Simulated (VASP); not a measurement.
# A few sheets of ScClO in VASP

Wanted: how a few sheets of ScClO relaxes, and what it costs to take an electron out.

Program: VASP 6.6.1. Level of theory: r2SCAN; plane waves and PAW (Cl, Sc_sv, O). Results are calculated unless marked as measured.

Report form: the programs' logs are mostly left out.

### Step 1. Starting point

The cell holds 12 atoms: 4 Cl, 4 Sc and 4 O. Its edges and angles: a = 3.571 Å, b = 3.571 Å, c = 28.102 Å, α = 90.0°, β = 90.0°, γ = 90.0°. It derives from ScClO. a few sheets cut from a layered arrangement of the crystal. Vacuum lies along c.

As a file:

```xyz
12
Lattice="3.5714 0.0000 0.0000 0.0000 3.5714 0.0000 0.0000 0.0000 28.1015" Properties=species:S:1:pos:R:3
Cl    1.7857    0.0000   20.6015
Cl    0.0000    1.7857   15.4561
Cl    1.7857    0.0000   12.6454
Cl    0.0000    1.7857    7.5000
Sc    0.0000    1.7857   19.0994
Sc    1.7857    0.0000   16.9582
Sc    0.0000    1.7857   11.1433
Sc    1.7857    0.0000    9.0021
O     0.0000    0.0000   18.0288
O     1.7857    1.7857   18.0288
O     0.0000    0.0000   10.0727
O     1.7857    1.7857   10.0727
```

### Step 2. Relaxing the slab

All atoms relax at the fixed cell.

INCAR reads:

```
SYSTEM = ScClO
PREC = Normal
ENCUT = 400
EDIFF = 1E-05
NELM = 120
ISMEAR = 0
SIGMA = 0.05
LREAL = .FALSE.
ALGO = Normal
METAGGA = R2SCAN
LASPH = .TRUE.
NBANDS = 60
LORBIT = 11
LWAVE = .FALSE.
LCHARG = .FALSE.
KPAR = 4
IBRION = 2
NSW = 40
ISIF = 2
EDIFFG = -0.03
POTIM = 0.4
MAXMIX = 40
IDIPOL = 3
LDIPOL = .TRUE.
DIPOL = 0.5 0.5 0.5
```

POSCAR reads:

```
ScClO
1.0
    3.5713700000      0.0000000000      0.0000000000
    0.0000000000      3.5713700000      0.0000000000
    0.0000000000      0.0000000000     28.1015024813
Cl Sc O
4 4 4
Direct
    0.5000000000      0.0000000000      0.7331103560
    0.0000000000      0.5000000000      0.5500108050
    0.5000000000      0.0000000000      0.4499891950
    0.0000000000      0.5000000000      0.2668896440
    0.0000000000      0.5000000000      0.6796582130
    0.5000000000      0.0000000000      0.6034629480
    0.0000000000      0.5000000000      0.3965370520
    0.5000000000      0.0000000000      0.3203417870
    0.0000000000      0.0000000000      0.6415605800
    0.5000000000      0.5000000000      0.6415605800
    0.0000000000      0.0000000000      0.3584394200
    0.5000000000      0.5000000000      0.3584394200
```

KPOINTS reads:

```
Automatic mesh
0
Gamma
7 7 1
0 0 0
```

PAW data sets: Cl, Sc_sv and O (PBE family, release 64).

Command:

```
mpirun -np 4 vasp_std
```

The job ended after 9.3 min (4 MPI ranks of AMD EPYC 7R43, shared host; peak memory 1 GiB; 36 min of CPU time).

The gap is read on the k-mesh alone, so it is an upper bound where the band edges lie off the mesh. The PAW data sets were made with PBE, which is usual practice but a small mismatch for other functionals. The run keeps the 16 symmetry operations of its start, so it cannot find a distortion of lower symmetry.

The steps of the relaxation:

| step | energy less that of the first step (eV) | largest force (eV/Å) |
| --- | --- | --- |
| 1 | 0.0000 | 0.2673 |
| 2 | -0.0078 | 0.1397 |
| 3 | -0.0089 | 0.1366 |
| 4 | -0.0089 | 0.1360 |
| 5 | -0.0121 | 0.0994 |
| 6 | -0.0141 | 0.1074 |
| 7 | -0.0143 | 0.0331 |
| 8 | -0.0147 | 0.0495 |
| 9 | -0.0146 | 0.0244 |

The atoms that moved most (Å):

| atom | dx | dy | dz | length |
| --- | --- | --- | --- | --- |
| Cl3 | 0.000 | 0.000 | -0.038 | 0.038 |
| Cl2 | 0.000 | 0.000 | 0.038 | 0.038 |
| Cl4 | 0.000 | 0.000 | 0.029 | 0.029 |
| Cl1 | 0.000 | 0.000 | -0.029 | 0.029 |
| Sc5 | 0.000 | 0.000 | -0.016 | 0.016 |
| Sc8 | 0.000 | 0.000 | 0.016 | 0.016 |
| Sc7 | 0.000 | 0.000 | -0.014 | 0.014 |
| Sc6 | 0.000 | 0.000 | 0.014 | 0.014 |

The relaxed structure:

```xyz
12
Lattice="3.5714 0.0000 0.0000 0.0000 3.5714 0.0000 0.0000 0.0000 28.1015" Properties=species:S:1:pos:R:3
Cl    1.7857    0.0000   20.5726
Cl    0.0000    1.7857   15.4936
Cl    1.7857    0.0000   12.6079
Cl    0.0000    1.7857    7.5289
Sc    0.0000    1.7857   19.0836
Sc    1.7857    0.0000   16.9726
Sc    0.0000    1.7857   11.1289
Sc    1.7857    0.0000    9.0179
O     0.0000    0.0000   18.0276
O     1.7857    1.7857   18.0276
O     0.0000    0.0000   10.0739
O     1.7857    1.7857   10.0739
```

This step gave:

```
electronic cycles              : 80
electrons                      : 96
free energy (TOTEN)            : -131.6629 eV
Fermi energy                   : -2.418 eV
metallic                       : no
dipole moment                  : 0, 0, 0 e·Å
gap on the k-mesh              : 4.591 eV
least direct gap on the k-mesh : 4.740 eV
```

The run ended after 9 ionic steps, 0.015 eV below its first step, once the forces on the free atoms met EDIFFG = -0.03.

### Step 3. Potential and states of the slab

A static run writes the electrostatic potential without exchange and correlation (LVHAR), which is flat in the vacuum and gives the level to count from. The dipole correction cancels the field that unlike faces would set up across the vacuum.

INCAR reads:

```
SYSTEM = ScClO
PREC = Normal
ENCUT = 400
EDIFF = 1E-06
NELM = 120
ISMEAR = 0
SIGMA = 0.05
LREAL = .FALSE.
ALGO = Normal
METAGGA = R2SCAN
LASPH = .TRUE.
NBANDS = 76
LORBIT = 11
LWAVE = .FALSE.
LCHARG = .TRUE.
IDIPOL = 3
LDIPOL = .TRUE.
DIPOL = 0.5 0.5 0.5
LVHAR = .TRUE.
LVACPOTAV = .TRUE.
LELF = .TRUE.
NEDOS = 1500
```

POSCAR reads:

```
ScClO
1.0
    3.5713700000      0.0000000000      0.0000000000
    0.0000000000      3.5713700000      0.0000000000
    0.0000000000      0.0000000000     28.1015024813
Cl Sc O
4 4 4
Direct
    0.5000000000      0.0000000000      0.7320815207
    0.0000000000      0.5000000000      0.5513455793
    0.5000000000      0.0000000000      0.4486544207
    0.0000000000      0.5000000000      0.2679184793
    0.0000000000      0.5000000000      0.6790968683
    0.5000000000      0.0000000000      0.6039753533
    0.0000000000      0.5000000000      0.3960246467
    0.5000000000      0.0000000000      0.3209031317
    0.0000000000      0.0000000000      0.6415181848
    0.5000000000      0.5000000000      0.6415181848
    0.0000000000      0.0000000000      0.3584818152
    0.5000000000      0.5000000000      0.3584818152
```

KPOINTS is that of step 2.

KPOINTS_OPT reads:

```
Line mode
14
Line-mode
Reciprocal
  0.50000000   0.50000000   0.00000000 M
  0.00000000   0.00000000   0.00000000 GAMMA

  0.00000000   0.00000000   0.00000000 GAMMA
  0.00000000   0.50000000   0.00000000 X

  0.00000000   0.50000000   0.00000000 X
  0.50000000   0.50000000   0.00000000 M
```

Command:

```
mpirun -np 4 vasp_std
```

The job ended after 6.1 min (4 MPI ranks; peak memory 0.73 GiB; 24 min of CPU time).

Numbers from this step:

```
electronic cycles                                 : 30
Fermi energy                                      : -2.580 eV
least gap on mesh and path                        : 4.570 eV
least direct gap on mesh and path                 : 4.740 eV
vacuum levels                                     : 5.352, 5.352 eV
ionisation potentials of the upper and lower face : 8.139, 8.139 eV
electron affinities of the upper and lower face   : 3.570, 3.570 eV
```

The electronic bands at the labelled points (eV, zero at the valence-band top; v1 is the highest filled band, c1 the lowest empty one):

| point | v4 | v3 | v2 | v1 | c1 | c2 | c3 | c4 |
| --- | --- | --- | --- | --- | --- | --- | --- | --- |
| M | -0.55 | -0.55 | -0.55 | -0.55 | 4.86 | 4.86 | 4.92 | 4.92 |
| 0.54 of the way | -0.32 | -0.28 | -0.19 | -0.18 | 4.63 | 4.64 | 5.15 | 5.21 |
| Γ | -0.06 | -0.03 | -0.02 | -0.02 | 4.72 | 4.73 | 4.86 | 4.91 |
| 0.54 of the way | -0.33 | -0.31 | -0.25 | -0.20 | 4.91 | 4.94 | 5.08 | 5.09 |
| X | -0.46 | -0.46 | -0.43 | -0.43 | 5.06 | 5.06 | 5.10 | 5.10 |
| 0.46 of the way | -0.68 | -0.68 | -0.62 | -0.62 | 4.73 | 4.73 | 4.80 | 4.80 |
| M | -0.55 | -0.55 | -0.55 | -0.55 | 4.86 | 4.86 | 4.92 | 4.92 |

Of the projections kept (Cl, Sc, O), the largest for each band there; the rest of the weight can lie on other orbitals:

| point | v4 | v3 | v2 | v1 | c1 | c2 | c3 | c4 |
| --- | --- | --- | --- | --- | --- | --- | --- | --- |
| M | O 0.77 | O 0.77 | O 0.77 | O 0.77 | Sc 0.97 | Sc 0.97 | Sc 0.97 | Sc 0.97 |
| Γ | O 0.57 | Cl 0.74 | O 0.53 | O 0.53 | Sc 1.00 | Sc 1.00 | Sc 0.98 | Sc 0.97 |
| X | Cl 0.90 | Cl 0.90 | Cl 0.90 | Cl 0.90 | Sc 0.95 | Sc 0.95 | Sc 0.96 | Sc 0.96 |
| M | O 0.77 | O 0.77 | O 0.77 | O 0.77 | Sc 0.97 | Sc 0.97 | Sc 0.97 | Sc 0.97 |

The density of states has structure finer than the step of the table below, so its rows give means over 1 eV, whole bins alone (the curve runs from -12.0 to 12.5 eV). Peaks (eV: height): total -1.1: 23.2, -0.6: 27.6, 5.6: 26.5, 6.2: 23.4; Cl p -2.9: 3.48, -1.9: 5.79, -1.1: 8.09, -0.6: 14.5; Sc s 8.9: 0.952, 9.0: 0.846, 10.0: 0.871, 10.4: 1.16; Sc p -2.9: 0.582, 6.7: 0.605, 8.9: 0.564, 10.4: 0.569; Sc d 4.8: 15.0, 5.6: 21.9, 6.2: 17.3, 6.7: 16.0.

Means over bins of 0.090 eV. Table of density of states by energy, zero at the valence-band top; means over each step; values in states/eV/cell:

| energy (eV) | total | Cl p | Sc s | Sc p | Sc d | O s | O p |
| --- | --- | --- | --- | --- | --- | --- | --- |
| -5 | 0 | 0 | 0 | 0 | 0 | 0 | 0 |
| -4 | 5.55 | 0.296 | 0.227 | 0.209 | 0.632 | 0.00702 | 2.53 |
| -3 | 10.5 | 1.61 | 0.207 | 0.300 | 1.14 | 0.0186 | 3.95 |
| -2 | 9.31 | 3.24 | 0.0945 | 0.146 | 0.655 | 0.0283 | 2.05 |
| -1 | 16.5 | 6.97 | 0.0839 | 0.160 | 0.942 | 0.0175 | 3.65 |
| 0 | 6.17 | 2.17 | 0.0163 | 0.0972 | 0.331 | 0.00149 | 2.12 |
| 1 | 0 | 0 | 0 | 0 | 0 | 0 | 0 |
| 2 | 0 | 0 | 0 | 0 | 0 | 0 | 0 |
| 3 | 0 | 0 | 0 | 0 | 0 | 0 | 0 |
| 4 | 0.0568 | 1.7e-4 | 1.2e-5 | 1.8e-4 | 0.0450 | 6.5e-5 | 5.6e-4 |
| 5 | 11.7 | 0.184 | 0.109 | 0.0487 | 9.21 | 0.0166 | 0.223 |
| 6 | 15.8 | 0.509 | 0.0798 | 0.179 | 12.3 | 0.144 | 0.434 |
| 7 | 11.2 | 0.188 | 0.0201 | 0.254 | 7.91 | 0.0689 | 1.27 |
| 8 | 3.04 | 0.0673 | 0.148 | 0.0868 | 1.15 | 0.0158 | 0.297 |
| 9 | 4.72 | 0.327 | 0.417 | 0.241 | 0.372 | 0.0266 | 0.0939 |
| 10 | 5.09 | 0.336 | 0.438 | 0.224 | 0.272 | 0.0187 | 0.125 |
| 11 | 4.24 | 0.134 | 0.179 | 0.115 | 0.194 | 0.0445 | 0.0800 |

The planar average of the electrostatic potential oscillates, so the rows of the table below give means over windows of 1 Å about each position, cut where the curve ends. Its maxima inside the range that stand out by 2 % of the span (Å: eV): 8.3: -1.24, 9.4: -2.28, 10.7: -2.26, 11.8: -1.37, 14.1: 7.46, 16.3: -1.37, 17.4: -2.26, 18.7: -2.28, 19.8: -1.24. Its minima: 7.6: -6.73, 8.9: -2.96, 10.0: -7.31, 11.1: -2.98, 12.5: -6.79, 15.6: -6.79, 17.0: -2.98, 18.1: -7.31, 19.2: -2.96, 20.5: -6.73.

Zero at the Fermi level. The planar average of the electrostatic potential by height; means over each step:

height (Å), planar average of the electrostatic potential (eV) and a bar from the least value:
```
        0       7.94 ##############################
        1       7.94 ##############################
        2       7.94 ##############################
        3       7.94 ##############################
        4       7.94 ##############################
        5       7.93 ##############################
        6       7.61 #############################
        7       0.64 ##############
        8      -3.83 #####
        9      -2.57 #######
       10      -5.93 
       11      -2.80 #######
       12      -3.27 ######
       13      -1.14 ##########
       14       7.10 ############################
       15       0.18 #############
       16      -3.73 #####
       17      -2.64 #######
       18      -5.98 
       19      -2.70 #######
       20      -3.35 ######
       21      -0.69 ###########
       22       7.47 #############################
       23       7.93 ##############################
       24       7.94 ##############################
       25       7.94 ##############################
       26       7.94 ##############################
       27       7.94 ##############################
       28       7.94 ##############################
```

Density of states in the PAW spheres, an atom over height of the layer and energy from the Fermi level.

Ten even steps from '0' (0.00 states/eV) to '9' (2.41 states/eV), each cell a mean:
```
0000000000
0000000000
3030330303
9151991519
6131661316
4020330204
4121441214
2010220102
1131111311
2142222412
1131111311
0131001310
0121001210
0000000000
0000000000
0000000000
0000000000
0000000000
0000000000
0000000000
0000000000
0000000000
```
Columns: height of the layer (Å) from 7.5 to 20.6 (not evenly spaced); rows upwards: energy from the Fermi level (eV) from -7.9 to 0.5.

ELF in the ca plane at fractional y = 0.000, with atoms of Cl and Sc and O within 0.2 Å of it. It is the smooth field of the valence electrons, not physical close to the nuclei.

Ten even steps from '0' (0.00 × 1e-1) to '9' (8.92 × 1e-1), each cell a mean:
```
97786102221000000000279788511222101100000000
58873037887510000000126886214888763210000000
32320279999850000015763232038999986430000000
83000599779972000048997200169868998534000000
84000698459983000058998200179846998531000000
61000489899961000037885100059989997432000000
35651169999730000002333664127999975330000000
89885114665200000000148998402566531000000000
96687200000000000000388568610000001000000000
```
Columns run along c (16.0 Å, from fractional 0.34 to 0.91 of the cell), rows up along a (3.6 Å). Atoms in or near the plane, at fractional coordinates: Cl at (0.73, 0.50), Cl at (0.45, 0.50), Sc at (0.60, 0.50), O at (0.64, 0.00), O at (0.36, 0.00).

Valence density in the ca plane at fractional y = 0.000, with atoms of Cl and Sc and O within 0.2 Å of it. It is the smooth field of the valence electrons, not physical close to the nuclei.

Values in units of 1e0 e/Å³, 5 rows by 16 columns, each cell a mean:
```
0.0 0.0 0.0 0.0 0.0 0.0 0.0 0.0 0.1 1.9 1.8 0.1 0.2 0.1 0.0 0.1
0.0 0.0 0.0 0.0 0.0 0.0 0.0 0.0 1.8 1.5 0.2 0.4 1.3 0.4 0.0 0.0
0.0 0.0 0.0 0.0 0.0 0.0 0.0 0.1 4.5 3.6 0.1 0.6 1.2 0.8 0.0 0.1
0.0 0.0 0.0 0.0 0.0 0.0 0.0 0.0 0.8 1.0 0.3 0.3 0.9 0.3 0.0 0.0
0.0 0.0 0.0 0.0 0.0 0.0 0.0 0.1 0.1 2.6 2.7 0.1 0.1 0.0 0.0 0.1
```
Columns run along c (16.0 Å, from fractional 0.01 to 0.58 of the cell), rows up along a (3.6 Å). Atoms in or near the plane, at fractional coordinates: Cl at (0.45, 0.50), Sc at (0.32, 0.50), O at (0.36, 0.00).

Electrostatic potential energy in the ca plane at fractional y = 0.000, with atoms of Cl and Sc and O within 0.2 Å of it. With pseudopotentials it is smooth inside the atoms' cores, unlike the true potential.

Ten even steps from '0' (-67 eV) to '9' (5 eV), each cell a mean:
```
99999999999999984248999999999999999999999999
99999999999988888789999999999999999999999999
86458999999876667899998645899999999999999999
60005999999865456899996000599999999999999999
50004999999865446799995000499999999999999999
83027999999876556899997302799999999999999999
98789999999987778899999878999999999999999999
99999999999998886469999999999999999999999999
99999999999999983227999999999999999999999999
```
Columns run along c (16.0 Å, from fractional 0.42 to 0.99 of the cell; values clipped at the 3rd and 97th percentile), rows up along a (3.6 Å). Atoms in or near the plane, at fractional coordinates: Cl at (0.73, 0.50), Cl at (0.45, 0.50), Sc at (0.60, 0.50), O at (0.64, 0.00).

The map of layer states is cut here 0.5 eV above the Fermi level, so it leaves out the states above that.

The vacuum level lies 8.14 eV above the highest filled level at the upper face; both faces agree, as the slab has next to no dipole.

The program found no field-free point at its default tolerance, but its printed level agrees with the flat part of the planar average.

### Step 4. Putting the energies together

This step: slab, r2SCAN; plane waves and PAW (VASP 6.6.1).

This step runs nothing: it gathers the runs above.

This step gave:

| Property | Result |
| --- | --- |
| ionisation potential at the upper face | 8.139 eV |

### Step 5. Results

```
ionisation potential of the clean slab : 8.14 eV
```

**Reading.** The ionisation potential is 8.14 eV at both faces. The atom that ends on top (Cl) moved inwards by 0.03 Å, counted from the mean of all atoms. Semilocal band edges put the ionisation potential too low and the gap too small. The cell in the plane was kept as given and was not relaxed here. The slab has a gap, so the level below the vacuum is counted from the highest filled level.

[Lines on the potential files, build, host, timing and source positions are cut from VASP's logs without a mark.]

[Logs are printed without paths, hosts, clocks, repeated set-up lines and the standing remarks that a program may print on its own settings, such as how far it seeks lower states.]

[Hosts, paths, dates, database ids (printed as entryN), source tags and the programs' standing remarks are cut or masked in the printed files.]

[Runs that stopped without an error message from VASP are left out.]

[In band tables of VASP the shares of atoms and orbitals are scaled to a sum of 1 inside the atoms' spheres.]
